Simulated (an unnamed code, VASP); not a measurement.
# ZnNi3C: VASP beside the unnamed code, part 3 of 3

Wanted: the spread between two codes on one cell, functional and k mesh. The cell is taken from a series of runs on this material, whose earlier steps may have relaxed, scaled, displaced or heated it; both programs get it as it stands.

VASP 6.6.1 and the unnamed code.

So far: VASP: relaxation of cell and atoms, PBEsol, pair 1; the unnamed code: relaxation of cell and atoms, PBEsol, pair 1; Comparison; VASP: relaxation of cell and atoms, PBEsol, pair 2; the unnamed code: relaxation of cell and atoms, PBEsol, pair 2; Side by side.

### Step 8. VASP: relaxation of cell and atoms, PBEsol, pair 3

Level of this step: PBEsol, no spin polarisation; plane waves and PAW (Zn, Ni, C) (VASP).

The relaxed volume is the usual yardstick between codes: in a stiff, nearly cubic crystal its relative difference is about their pressure difference at one cell divided by the bulk modulus.

Contents of INCAR:

```
SYSTEM = ZnNi3C
PREC = Accurate
ENCUT = 600
EDIFF = 1E-07
NELM = 120
ISMEAR = 1
SIGMA = 0.2
LREAL = .FALSE.
ALGO = Normal
GGA = PS
NBANDS = 57
LASPH = .TRUE.
LORBIT = 11
LWAVE = .FALSE.
LCHARG = .FALSE.
ISIF = 3
IBRION = 2
NSW = 80
EDIFFG = -0.005
GGA_COMPAT = .FALSE.
NELMIN = 4
KPAR = 2
```

Contents of POSCAR:

```
ZnNi3C
1.0
    2.6303270000     -2.6328650000      0.0000000000
    2.6303270000      2.6328650000      0.0000000000
    0.0000000000      0.0000000000      7.4332290000
Zn Ni C
2 6 2
Direct
    0.0050798275      0.9949201725      0.2499999664
    0.9949201725      0.0050798275      0.7500000336
    0.9999999999      0.4999998100      0.4999999327
    0.9999999999      0.4999998100      0.0000000000
    0.5137544082      0.4862455918      0.2499999664
    0.4862455918      0.5137544082      0.7500000336
    0.4999998100      0.9999999999      0.4999999327
    0.4999998100      0.9999999999      0.0000000000
    0.5000000000      0.5000000000      0.4999999327
    0.5000000000      0.5000000000      0.0000000000
```

Contents of KPOINTS:

```
Automatic mesh
0
Gamma
10 10 6
0 0 0
```

Potentials, in the order of the species: Zn, Ni and C (PBE family, release 64).

On the command line:

```bash
$ mpirun -np 2 vasp_std
```

Numbers of over 12 decimals in the logs are rounded to 6 here.

Log:

```text
[... set-up lines as in an earlier step ...]
 entering main loop
       N       E                     dE             d eps       ncg     rms          rms(c)
DAV:   1     0.819868006289E+03    0.81987E+03   -0.44959E+04 14144   0.264E+03
DAV:   2     0.462272394636E+02   -0.77364E+03   -0.73615E+03 14136   0.529E+02
DAV:   3    -0.651930442485E+02   -0.11142E+03   -0.10624E+03 14496   0.216E+02
DAV:   4    -0.728706298861E+02   -0.76776E+01   -0.75005E+01 16683   0.516E+01
[...]
DAV:  16    -0.602443457405E+02   -0.27339E-06   -0.47165E-06 17316   0.219E-02    0.651E-03
DAV:  17    -0.602443450795E+02    0.66096E-06   -0.98742E-07 19935   0.111E-02    0.134E-03
DAV:  18    -0.602443450124E+02    0.67126E-07   -0.21967E-07 10331   0.457E-03
   1 F= -.60244345E+02 E0= -.60240137E+02  d E =-.602443E+02
[...]
N       E                     dE             d eps       ncg     rms          rms(c)
DAV:   1    -0.602551598767E+02   -0.10815E-01   -0.12638E-01 14437   0.399E+00    0.867E-01
[...]
DAV:  10    -0.602443309602E+02   -0.29513E-06   -0.10417E-07  7279   0.531E-03    0.774E-04
DAV:  11    -0.602443309577E+02    0.25575E-08   -0.61309E-08  7215   0.277E-03
   2 F= -.60244331E+02 E0= -.60240082E+02  d E =0.140547E-04
 trial-energy change:    0.000014  1 .order    0.000003   -0.000518    0.000524
 step:   0.4814(harm=  0.4967)  dis= 0.00009  next Energy=   -60.244468 (dE=-0.123E-03)
[...]
N       E                     dE             d eps       ncg     rms          rms(c)
DAV:   1    -0.602473646509E+02   -0.30337E-02   -0.33919E-02 14434   0.206E+00    0.450E-01
DAV:   2    -0.602462510837E+02    0.11136E-02   -0.22235E-02 14692   0.187E+00    0.301E-01
DAV:   3    -0.602446076803E+02    0.16434E-02   -0.67799E-03 14697   0.124E+00    0.129E-01
DAV:   4    -0.602445362372E+02    0.71443E-04   -0.46789E-04 17713   0.273E-01    0.821E-02
[...]
DAV:   9    -0.602444695591E+02    0.22039E-06   -0.24340E-07 10182   0.359E-03    0.128E-03
DAV:  10    -0.602444694153E+02    0.14380E-06   -0.27423E-08  7160   0.278E-03    0.437E-04
DAV:  11    -0.602444694070E+02    0.83710E-08   -0.16062E-08  7151   0.141E-03
   3 F= -.60244469E+02 E0= -.60240242E+02  d E =-.124395E-03
[...]
reached required accuracy - stopping structural energy minimisation
```

Parts of OUTCAR (step 8):

```text
  Total        0.0023121      0.0021572      0.0014466      0.0000000      0.0000000      0.0000000
  in kB        0.0359342      0.0335257      0.0224827      0.0000000      0.0000000      0.0000000
  external PRESSURE =       0.0306475 kB  Pullay stress =       0.0000000 kB

 POSITION                                       TOTAL-FORCE (eV/Angst)
 -----------------------------------------------------------------------------------
      2.63148      2.60728      1.85912         0.000000      0.000954     -0.000000
      2.63148     -2.60728      5.57735        -0.000000     -0.000954      0.000000
      3.94723     -1.31701      3.71823         0.000000      0.000000     -0.000000
      3.94723     -1.31701      0.00000         0.000000      0.000000     -0.000000
      2.63148     -0.07237      1.85912         0.000000      0.003545     -0.000000
      2.63148      0.07237      5.57735         0.000000     -0.003545     -0.000000
      3.94723      1.31701      3.71823         0.000000      0.000000     -0.000000
      3.94723      1.31701      0.00000         0.000000     -0.000000     -0.000000
      2.63148     -0.00000      3.71823        -0.000000      0.000000     -0.000000
      2.63148     -0.00000      0.00000         0.000000     -0.000000     -0.000000
 -----------------------------------------------------------------------------------
    total drift:                                0.000085     -0.000003      0.000133

  FREE ENERGIE OF THE ION-ELECTRON SYSTEM (eV)
  ---------------------------------------------------
  free  energy   TOTEN  =       -60.2444694070 eV

  energy  without entropy=      -60.2317866441  energy(sigma->0) =      -60.24024182

[... 2 parts as in an earlier step ...]

[... 2 further parts left out ...]
[key lines of the parts left out:]
E-fermi :   7.8517
```

### Step 9. The unnamed code: relaxation of cell and atoms, PBEsol, pair 3

The same cell, functional, mesh and smearing now go to the unnamed code, which takes its cutoff from its data sets.

The cell is taken from a series of runs on this material, whose earlier steps may have relaxed, scaled, displaced or heated it; both programs get it as it stands.

Contents of input.yaml:

```yaml
crystal:
  lattice:
    - [2.630326944, -2.6328649867, 0.0]
    - [2.630326944, 2.6328649867, 0.0]
    - [0.0, 0.0, 7.4332287947]
  atoms:
    - { symbol: Zn, position: [0.0050798515, 0.9949201485, 0.25] }
    - { symbol: Zn, position: [0.9949201485, 0.0050798515, 0.75] }
    - { symbol: Ni, position: [0.0, 0.5, 0.5] }
    - { symbol: Ni, position: [0.0, 0.5, 0.0] }
    - { symbol: Ni, position: [0.5137543326, 0.4862456674, 0.25] }
    - { symbol: Ni, position: [0.4862456674, 0.5137543326, 0.75] }
    - { symbol: Ni, position: [0.5, 0.0, 0.5] }
    - { symbol: Ni, position: [0.5, 0.0, 0.0] }
    - { symbol: C, position: [0.5, 0.5, 0.5] }
    - { symbol: C, position: [0.5, 0.5, 0.0] }
kpoints:
  mp_grid: { grid: [10, 10, 6] }
hamiltonian:
  xc: pbesol
  pseudopotentials: { kind: paw, paw: { folder: soft_1 }, xc_functional: pbe }
scf:
  occupations: { method: methfessel_paxton, width: 0.2 }
output:
  forces: true
  stress: true
  eigenvalues: true
relax:
  adjacent_minimum: "off"
  f_tol: 0.001
  max_steps: 60
  cell: { stress_tol: 0.01 }
```

On the command line:

```bash
$ dft run input.yaml --threads 4 --pin off --max-ram 10240MiB --backend cpu --events-out ev --progress --plain --runs-dir out
```

Log:

```text
[...]
Crystal: 10 atoms, lattice volume = 102.955 Å³
Basis set: ecut = 420 eV, 2041 PW (Γ), exchange–correlation on 50×50×100 points (8 copies of the dense FFT grid, shifted against one another)
Bands: 84, of which v1, the nominal top of the filled ones, is band 70 counted from 1 (69 counted from 0)
Symmetry: 8 space group operations
[...]
k-points: 124 of 600
[...]
- { symbol: Zn, position: [0.994934, 0.00506624, 0.75] }
    - { symbol: Ni, position: [0.0, 0.5, 0.500000] }
    - { symbol: Ni, position: [0.0, 0.5, 0] }
    - { symbol: Ni, position: [0.513748, 0.486252, 0.250000] }
    - { symbol: Ni, position: [0.486252, 0.513748, 0.75] }
    - { symbol: Ni, position: [0.5, 0.0, 0.500000] }
    - { symbol: Ni, position: [0.5, 0.0, 0] }
    - { symbol: C, position: [0.5, 0.5, 0.500000] }
    - { symbol: C, position: [0.5, 0.5, 0.0] }
[key lines of the parts left out:]
SCF converged after 8 iterations
Free energy (F): -41886.028996 eV
Fermi energy:    16.029197 eV
P = ⅓ Tr σ = 0.0003 GPa (0.003 kbar)
```

Elapsed: 51 s, on 4 threads of Intel Xeon Platinum 8375C at 2.90GHz (Ice Lake), shared host; peak memory 1.1 GiB.

### Step 10. Comparison

What differs besides the data sets and the points named for the pairs above, as far as they apply: the data sets hold 140 valence electrons in the unnamed code (on its PAW soft_1 files) and 92 in VASP. Total energies have different zeros and are not compared.

Both answers:

```tsv
quantity	unnamed code	VASP	difference
volume (Å³)	102.95	103.09	-0.14 %
edge a after relaxation, in the typed setting (Å)	3.722	3.723	-0.05 %
edge c after relaxation, in the typed setting (Å)	7.433	7.436	-0.05 %
```

### Step 11. What came out

| Quantity | Value |
| --- | --- |
| difference in volume (relaxation of cell and atoms, PBEsol, pair 1) | -0.14 % |
| difference in volume (relaxation of cell and atoms, PBEsol, pair 2) | -0.14 % |
| difference in volume (relaxation of cell and atoms, PBEsol, pair 3) | -0.14 % |

In words: The difference in volume is -0.14 % (relaxation of cell and atoms, PBEsol, pair 2), within the 1.2 % picked in this series as the mark of a large difference, as far as the stopping tolerances let one tell. The data sets hold unlike numbers of valence electrons (140 in the unnamed code and 92 in VASP), so part of the differences may come from the potentials. Such differences can come from data sets, numerical settings and the points named under the comparisons, not from the functional's error against experiment.

[Lines on the potential files, build, host, timing and source positions are cut from VASP's logs without a mark.]

[Logs are printed without paths, hosts, clocks, repeated set-up lines and the standing remarks that a program may print on its own settings, such as how far it seeks lower states.]

[Hosts, paths, dates, database ids (printed as entryN), source tags and the programs' standing remarks are cut or masked in the printed files.]

[VASP runs that did not converge can be left out without a line of their own.]
